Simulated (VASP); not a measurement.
# BaCa (P1) in VASP: further runs

Runs on BaCa. Level: PBEsol. Tasks: single point.

Everything below comes from runs of VASP 6.6.1. Logs are shortened: lines on timing, memory, paths and dates and some standing lists are left out, and cuts for length are marked.

## Step 1: The cell of the first run

The typed cell holds 2 atoms: a = 5.172 Å, b = 5.172 Å, c = 5.172 Å, α = 43.59°, β = 43.59°, γ = 43.59°.

## Step 2: Single point, PBEsol

Contents of INCAR:

```
SYSTEM = BaCa
PREC = Accurate
ENCUT = 520
EDIFF = 1E-6
ISMEAR = 1
SIGMA = 0.005
LREAL = .FALSE.
LASPH = .TRUE.
NELM = 100
ALGO = Normal
ISIF = 2
LWAVE = .FALSE.
LCHARG = .FALSE.
GGA = PS
NBANDS = 17
```

Contents of KPOINTS:

```
regular mesh
0
G
  6 6 6
  0 0 0
```

Contents of POSCAR:

```
BaCa
1.0
    1.9201928500      1.1086238600      4.6722934100
   -1.9201928500      1.1086238600      4.6722934100
    0.0000000000     -2.2172477200      4.6722934100
Ba Ca
1 1
Direct
    0.0056260000      0.0096680000     -0.0214590000
    0.5037340000      0.5006580000      0.4900200000
```

Potentials or basis: VASP PAW PBE potentials, release 64 (Ba_sv, Ca_sv).

Run with:

```
$ cat potpaw_PBE.64/Ba_sv/POTCAR potpaw_PBE.64/Ca_sv/POTCAR > POTCAR
$ mpirun -np 1 vasp_std > vasp.out
```

OUTCAR:

```text
SYSTEM = BaCa
   PREC = Accurate
   ENCUT = 520
   EDIFF = 1E-6
   ISMEAR = 1
   LREAL = .FALSE.
   LASPH = .TRUE.
   NELM = 100
   ISIF = 2
   GGA = PS

 ion  position               nearest neighbor table
   1  0.006  0.010  0.979-   2 3.20   2 3.20   2 3.21   2 3.23   2 3.24   2 3.24
   2  0.504  0.501  0.490-   1 3.20   1 3.20   1 3.21   1 3.23   1 3.24   1 3.24

  LATTYP: Found a trigonal (rhomboedric) cell.
 ALAT       =     5.1717031192
 COS(alpha) =     0.7242899988

  Lattice vectors:

 A1 = (   1.9201928500,   1.1086238600,   4.6722934100)
 A2 = (  -1.9201928500,   1.1086238600,   4.6722934100)
 A3 = (   0.0000000000,  -2.2172477200,   4.6722934100)

Analysis of symmetry for initial positions (statically):
=====================================================================
 Subroutine PRICEL returns:
 Original cell was already a primitive cell.

 Routine SETGRP: Setting up the symmetry group for a
 trigonal (rhombohedral) supercell.

 Subroutine GETGRP returns: Found  1 space group operations
 (whereof  1 operations were pure point group operations)
 out of a pool of 12 trial point group operations.

The static configuration has the point symmetry C_1 .

Analysis of symmetry for dynamics (positions and initial velocities):
=====================================================================
 Subroutine PRICEL returns:
 Original cell was already a primitive cell.

 Routine SETGRP: Setting up the symmetry group for a
 trigonal (rhombohedral) supercell.

 Subroutine GETGRP returns: Found  1 space group operations
 (whereof  1 operations were pure point group operations)
 out of a pool of 12 trial point group operations.

The dynamic configuration has the point symmetry C_1 .

 Subroutine INISYM returns: Found  1 space group operations
 (whereof  1 operations are pure point group operations),
 and found     1 'primitive' translations

----------------------------------------------------------------------------------------

                                     Primitive cell

  volume of cell :      59.6775

  direct lattice vectors                    reciprocal lattice vectors
     1.920192850  1.108623860  4.672293410     0.260390512  0.150336532  0.071342552
    -1.920192850  1.108623860  4.672293410    -0.260390512  0.150336532  0.071342552
     0.000000000 -2.217247720  4.672293410     0.000000000 -0.300673064  0.071342552

  length of vectors
     5.171703119  5.171703119  5.171703120     0.309021118  0.309021118  0.309021118

  position of ions in fractional coordinates (direct lattice)
     0.005626000  0.009668000  0.978541000
     0.503734000  0.500658000  0.490020000

  ion indices of the primitive-cell ions
   primitive index   ion index
                 1           1
                 2           2

----------------------------------------------------------------------------------------

 KPOINTS: regular mesh

Automatic generation of k-mesh.
 Grid dimensions read from file:
 generate k-points for:    6    6    6

 Generating k-lattice:

  Cartesian coordinates                     Fractional coordinates (reciprocal lattice)
     0.043398419  0.025056089  0.011890425     0.166666667  0.000000000 -0.000000000
    -0.043398419  0.025056089  0.011890425     0.000000000  0.166666667 -0.000000000
     0.000000000 -0.050112177  0.011890425    -0.000000000 -0.000000000  0.166666667

  Length of vectors
     0.051503520  0.051503520  0.051503520

  Shift w.r.t. Gamma in fractional coordinates (k-lattice)
     0.000000000  0.000000000  0.000000000

 Subroutine IBZKPT returns following result:
 ===========================================

 Found    112 irreducible k-points:

 Following reciprocal coordinates:
            Coordinates               Weight
  0.000000  0.000000  0.000000      1.000000
  0.166667 -0.000000 -0.000000      2.000000
 -0.000000  0.166667 -0.000000      2.000000
 -0.000000 -0.000000  0.166667      2.000000
  0.333333  0.000000 -0.000000      2.000000
  0.000000  0.333333 -0.000000      2.000000
[... 16 lines left out ...]
 -0.166667  0.500000  0.000000      2.000000
  0.166667 -0.000000  0.500000      2.000000
 [... further k-points ...]
   k-points           NKPTS =    112   k-points in BZ     NKDIM =    112   number of bands    NBANDS=     17
   number of dos      NEDOS =    301   number of ions     NIONS =      2
   total plane-waves  NPLWV =  64000
   dimension x,y,z NGX =    40 NGY =   40 NGZ =   40
   dimension x,y,z NGXF=    80 NGYF=   80 NGZF=   80
   ions per type =               1   1
   NGX,Y,Z   is equivalent  to a cutoff of  12.86, 12.86, 12.86 a.u.
   NGXF,Y,Z  is equivalent  to a cutoff of  25.72, 25.72, 25.72 a.u.
 SYSTEM =  BaCa
   PREC   = accura    normal or accurate (medium, high low for compatibility)
   ISTART =      0    job   : 0-new  1-cont  2-samecut
   ICHARG =      2    charge: 1-file 2-atom 10-const
   ISPIN  =      1    spin polarized calculation?
   LNONCOLLINEAR =      F non collinear calculations
   LSORBIT =      F    spin-orbit coupling
   LASPH  =      T    aspherical Exc in radial PAW
   ENCUT  =  520.0 eV  38.22 Ry    6.18 a.u.   9.62  9.62  9.62*2*pi/ulx,y,z
   NELM   =    100;   NELMIN=  2; NELMDL= -5     # of ELM steps
   EDIFF  = 0.1E-05   stopping-criterion for ELM
   LREAL  =      F    real-space projection
   EDIFFG = 0.1E-04   stopping-criterion for IOM
   NSW    =      0    number of steps for IOM
   IBRION =     -1    ionic relax: 0-MD 1-quasi-New 2-CG
   NFREE  =      0    steps in history (QN), initial steepest desc. (CG)
   ISIF   =      2    stress and relaxation
   ISYM   =      2    0-nonsym 1-usesym 2-fastsym
   POTIM  = 0.5000    time-step for ionic-motion
   TEBEG  =    0.0;   TEEND  =   0.0 temperature during run
   PSTRESS=    0.0 pullay stress
   NELECT =      20.0000    total number of electrons
   NUPDOWN=      -1.0000    fix difference up-down
   EMIN   =  10.00;   EMAX   =-10.00  energy-range for DOS
   EFERMI =   0.00;   METHOD = LEGACY
   ISMEAR =     1;   SIGMA  =   0.01  broadening in eV -4-tet -1-fermi 0-gaus
   EFERMI_NEDOS =   21; number of points for ismear=-14 and -15
   IALGO  =     38    algorithm
   IMIX   =      4    mixing-type and parameters
     AMIX     =   0.40;   BMIX     =  1.00
     AMIX_MAG =   1.60;   BMIX_MAG =  1.00
  volume/ion in A,a.u.               =      29.84       201.36
  Fermi-wavevector in a.u.,A,eV,Ry     =   1.137142  2.148887 17.593583  1.293092
  Thomas-Fermi vector in A             =   2.273847
   LORBIT       =      0    0 simple, 1 ext, 2 COOP (PROOUT), +10 PAW based schemes
   GGA     = PS    functional components
   LHFCALC =     F    Hartree Fock is set to
   AEXX    =    0.0000 exact exchange contribution
   IVDW    =     0    specifies the selected vdW correction
   LEPSILON=     F    determine dielectric tensor
   LRPA    =     F    only Hartree local field effects (RPA)
 non-spin polarized calculation
 Methfessel and Paxton  Order N= 1 SIGMA  =   0.01
  energy-cutoff  :      520.00
  volume of cell :       59.68
 maximum number of plane-waves:      1622
 NGX is ok and might be reduce to    40
   NGX = 19   NGY = 19   NGZ = 19

 number of electron      20.0000000 magnetization

 Free energy of the ion-electron system (eV)
  ---------------------------------------------------
  ext. energy  EPLUGINS =         0.00000000
  ---------------------------------------------------
  free energy    TOTEN  =        -2.80361547 eV

  energy without entropy =       -2.80355942  energy(sigma->0) =       -2.80359679

 E-fermi :   4.1683     XC(G=0):  -9.7025

 val. band max:        4.1673246870   @ k =   0.1667  -0.1667   0.3333
 cond. band min:       4.2088727348   @ k =   0.5000   0.3333  -0.3333
 fundamental gap:      0.0415480478
 Fermi energy:         4.1682895508

 k-point     1 :       0.0000    0.0000    0.0000
  band No.  band energies     occupation
      1     -36.9439      2.00000
      2     -23.9424      2.00000
      3     -18.2903      2.00000
      4     -17.9875      2.00000
      5     -17.9870      2.00000
      6      -9.3186      2.00000
[... 9 lines left out ...]
     16       9.1749      0.00000
     17       9.7802      0.00000

 k-point     2 :       0.1667   -0.0000   -0.0000
  band No.  band energies     occupation
      1     -36.9400      2.00000
      2     -23.9038      2.00000
      3     -18.2753      2.00000
      4     -18.0189      2.00000
      5     -17.9960      2.00000
      6      -9.3226      2.00000
[... 9 lines left out ...]
     16       8.8018      0.00000
     17       9.4542      0.00000

 k-point     3 :      -0.0000    0.1667   -0.0000
  band No.  band energies     occupation
      1     -36.9400      2.00000
      2     -23.9038      2.00000
      3     -18.2753      2.00000
      4     -18.0188      2.00000
      5     -17.9962      2.00000
      6      -9.3226      2.00000
[... 9 lines left out ...]
     16       8.8034      0.00000
     17       9.4511      0.00000

 k-point     4 :      -0.0000   -0.0000    0.1667
  band No.  band energies     occupation
      1     -36.9400      2.00000
      2     -23.9037      2.00000
      3     -18.2753      2.00000
      4     -18.0186      2.00000
      5     -17.9964      2.00000
      6      -9.3225      2.00000
[... 9 lines left out ...]
     16       8.8052      0.00000
     17       9.4483      0.00000
[... 343 lines left out ...]
      1     -36.9286      2.00000
      2     -23.7801      2.00000
      3     -18.2396      2.00000
      4     -18.1031      2.00000
      5     -18.0463      2.00000
      6      -9.7834      2.00000
[... 9 lines left out ...]
     16       8.3111      0.00000
     17       8.9864      0.00000

 k-point    23 :      -0.1667    0.5000    0.0000
  band No.  band energies     occupation
      1     -36.9286      2.00000
      2     -23.7801      2.00000
      3     -18.2395      2.00000
      4     -18.1029      2.00000
      5     -18.0465      2.00000
      6      -9.7833      2.00000
[... 9 lines left out ...]
     16       8.3122      0.00000
     17       8.9884      0.00000

 k-point    24 :       0.1667   -0.0000    0.5000
  band No.  band energies     occupation
      1     -36.9286      2.00000
      2     -23.7801      2.00000
      3     -18.2396      2.00000
      4     -18.1028      2.00000
      5     -18.0466      2.00000
      6      -9.7833      2.00000
[... 9 lines left out ...]
     16       8.3120      0.00000
     17       8.9887      0.00000

 [... further k-points ...]
[... 5 lines left out ...]
  --------------------------------------------------------------------------------------
  -------------------------------------------------------------------------------------
  Total        3.5795735      3.5798011      6.1941599      0.0002022      0.0052879      0.0017389
  in kB       96.1017815     96.1078929    166.2962918      0.0054298      0.1419654      0.0466845
  external PRESSURE =     119.5019887 kB  Pullay stress =       0.0000000 kB

 VOLUME and BASIS-vectors are now :
 -----------------------------------------------------------------------------
  energy-cutoff  :      520.00
  volume of cell :       59.68
      direct lattice vectors                 reciprocal lattice vectors
     1.920192850  1.108623860  4.672293410     0.260390512  0.150336532  0.071342552
    -1.920192850  1.108623860  4.672293410    -0.260390512  0.150336532  0.071342552
     0.000000000 -2.217247720  4.672293410     0.000000000 -0.300673064  0.071342552

 POSITION                                       TOTAL-FORCE (eV/Angst)
 -----------------------------------------------------------------------------------
     -0.00776     -2.15271      4.64349         0.005232     -0.014670      0.010594
      0.00591      0.02700      6.98233        -0.005232      0.014670     -0.010594
 -----------------------------------------------------------------------------------
    total drift:                               -0.000032      0.000079      0.000005

  FREE ENERGIE OF THE ION-ELECTRON SYSTEM (eV)
  ---------------------------------------------------
  free  energy   TOTEN  =        -2.8036154670 eV

  energy  without entropy=       -2.8035594216  energy(sigma->0) =       -2.80359679
```

Run time: 2.4 min. Hardware: 1 thread of Intel Xeon 8259CL, shared host; peak memory 0.32 GiB.

What came out:

```yaml
Free_energy: -2.8036 eV
Pressure: 12.0 GPa
Largest_force: 0.019 eV/Å
Band_gap_on_the_k_mesh: zero (bands 10 and 11 overlap by 0.41 eV)
```

Forces on the atoms (eV/Å):
```
Ba   0.005 -0.015  0.011
Ca  -0.005  0.015 -0.011
```

Stress tensor (GPa, compression positive):
```
 9.61  0.00  0.00
 0.00  9.61  0.01
 0.00  0.01 16.63
```

Caveat: the cell stands under pressure; the PAW data sets were made with another functional, which shifts forces and pressure a little; spin-orbit coupling is left out, which moves the levels of the heavy elements.

## Step 3: Single point, PBEsol

Contents of INCAR:

```
PREC = Accurate
ENCUT = 520
EDIFF = 1E-6
ISMEAR = 1
SIGMA = 0.05
LREAL = False
LASPH = True
NELM = 60
ALGO = Normal
ISIF = 2
LWAVE = False
LCHARG = False
GGA = PS
NBANDS = 17
```

Contents of KPOINTS:

```
Automatic mesh
0
Gamma
  6 6 6
```

POSCAR is that of step 2.

Potentials or basis: VASP PAW PBE potentials, release 64 (Ba_sv, Ca_sv).

Run with:

```
$ cat potpaw_PBE.64/Ba_sv/POTCAR potpaw_PBE.64/Ca_sv/POTCAR > POTCAR
$ mpirun -np 1 vasp_std > vasp.out
```

OUTCAR:

```text
PREC = Accurate
   ENCUT = 520
   EDIFF = 1E-6
   ISMEAR = 1
   LREAL = False
   LASPH = True
   NELM = 60
   ISIF = 2
   GGA = PS

 ion  position               nearest neighbor table
   1  0.006  0.010  0.979-   2 3.20   2 3.20   2 3.21   2 3.23   2 3.24   2 3.24
   2  0.504  0.501  0.490-   1 3.20   1 3.20   1 3.21   1 3.23   1 3.24   1 3.24

  LATTYP: Found a trigonal (rhomboedric) cell.
 ALAT       =     5.1717031192
 COS(alpha) =     0.7242899988

  Lattice vectors:

 A1 = (   1.9201928500,   1.1086238600,   4.6722934100)
[... 650 lines left out ...]
      4     -18.1022      2.00000
      5     -18.0460      2.00000
      6      -9.7827      2.00000
[... 9 lines left out ...]
     16       8.3125      0.00000
     17       8.9891      0.00000

 [... further k-points ...]
[... 5 lines left out ...]
  --------------------------------------------------------------------------------------
  -------------------------------------------------------------------------------------
  Total        3.5598475      3.5607720      6.1917246     -0.0008850      0.0022920      0.0019885
  in kB       95.5721919     95.5970138    166.2309109     -0.0237589      0.0615335      0.0533849
  external PRESSURE =     119.1333722 kB  Pullay stress =       0.0000000 kB

 VOLUME and BASIS-vectors are now :
 -----------------------------------------------------------------------------
  energy-cutoff  :      520.00
  volume of cell :       59.68
      direct lattice vectors                 reciprocal lattice vectors
     1.920192850  1.108623860  4.672293410     0.260390512  0.150336532  0.071342552
    -1.920192850  1.108623860  4.672293410    -0.260390512  0.150336532  0.071342552
     0.000000000 -2.217247720  4.672293410     0.000000000 -0.300673064  0.071342552

 POSITION                                       TOTAL-FORCE (eV/Angst)
 -----------------------------------------------------------------------------------
     -0.00776     -2.15271      4.64349         0.005831     -0.016082      0.010373
      0.00591      0.02700      6.98233        -0.005831      0.016082     -0.010373
 -----------------------------------------------------------------------------------
    total drift:                               -0.000005      0.000020      0.000005

  FREE ENERGIE OF THE ION-ELECTRON SYSTEM (eV)
  ---------------------------------------------------
  free  energy   TOTEN  =        -2.8038147432 eV

  energy  without entropy=       -2.8036293426  energy(sigma->0) =       -2.80375294
```

OSZICAR:

```text
N       E                     dE             d eps       ncg     rms          rms(c)
DAV:   1     0.160814363710E+03    0.16081E+03   -0.98541E+03  3808   0.110E+03
DAV:   2     0.553808254534E+01   -0.15528E+03   -0.15188E+03  4837   0.287E+02
DAV:   3    -0.268935974704E+01   -0.82274E+01   -0.81388E+01  6571   0.556E+01
DAV:   4    -0.292918102430E+01   -0.23982E+00   -0.23962E+00  4769   0.718E+00
DAV:   5    -0.293334739021E+01   -0.41664E-02   -0.41652E-02  5942   0.841E-01    0.604E+00
DAV:   6    -0.284126136191E+01    0.92086E-01   -0.68830E-02  5044   0.168E+00    0.332E+00
DAV:   7    -0.280388197983E+01    0.37379E-01   -0.94322E-02  5772   0.185E+00    0.197E-01
DAV:   8    -0.280376178104E+01    0.12020E-03   -0.27054E-03  4856   0.328E-01    0.125E-01
DAV:   9    -0.280381450765E+01   -0.52727E-04   -0.20053E-04  5216   0.886E-02    0.306E-02
DAV:  10    -0.280381474323E+01   -0.23559E-06   -0.74352E-06  5251   0.226E-02
   1 F= -.28038147E+01 E0= -.28037529E+01  d E =-.185401E-03
```

Run time: 2.2 min. Hardware: 1 thread of Intel Xeon 8259CL, shared host; peak memory 0.32 GiB.

Results:

```
Free energy            : -2.8038 eV
Pressure               : 11.9 GPa
Largest force          : 0.020 eV/Å
Band gap on the k mesh : zero (bands 10 and 11 overlap by 0.41 eV)
```

Forces in eV/Å, atoms in the order of the input:
```
Ba   0.006 -0.016  0.010
Ca  -0.006  0.016 -0.010
```

Stress tensor (GPa, compression positive):
```
 9.56  0.00  0.01
 0.00  9.56  0.01
 0.01  0.01 16.62
```

Levels at points of the mesh, in eV from the Fermi level:
| k point | band 7 | band 8 | band 9 | band 10 | band 11 | band 12 | band 13 | band 14 |
| --- | --- | --- | --- | --- | --- | --- | --- | --- |
| (0.00, 0.00, 0.00) | -12.70 | -12.70 | -3.41 | -1.38 | 0.94 | 0.94 | 1.24 | 1.24 |
| (0.50, 0.00, 0.00) | -13.51 | -13.06 | -1.17 | 0.04 | 0.32 | 2.05 | 2.40 | 2.89 |
| (0.00, 0.50, 0.00) | -13.51 | -13.06 | -1.16 | 0.04 | 0.32 | 2.05 | 2.41 | 2.89 |
| (0.00, 0.00, 0.50) | -13.51 | -13.06 | -1.16 | 0.04 | 0.32 | 2.04 | 2.42 | 2.89 |
| (0.50, 0.50, 0.00) | -13.39 | -13.02 | -1.83 | -1.42 | 0.35 | 1.17 | 1.82 | 4.49 |
| (0.50, 0.00, 0.50) | -13.39 | -13.02 | -1.83 | -1.42 | 0.35 | 1.17 | 1.82 | 4.49 |
| (0.00, 0.50, 0.50) | -13.39 | -13.02 | -1.83 | -1.42 | 0.35 | 1.17 | 1.82 | 4.49 |
| (0.50, 0.50, 0.50) | -12.74 | -12.74 | -1.39 | -1.04 | 2.24 | 2.27 | 2.49 | 2.57 |

Caveat: the cell stands under pressure; the PAW data sets were made with another functional, which shifts forces and pressure a little; spin-orbit coupling is left out, which moves the levels of the heavy elements.

[end of part 1 of 2]
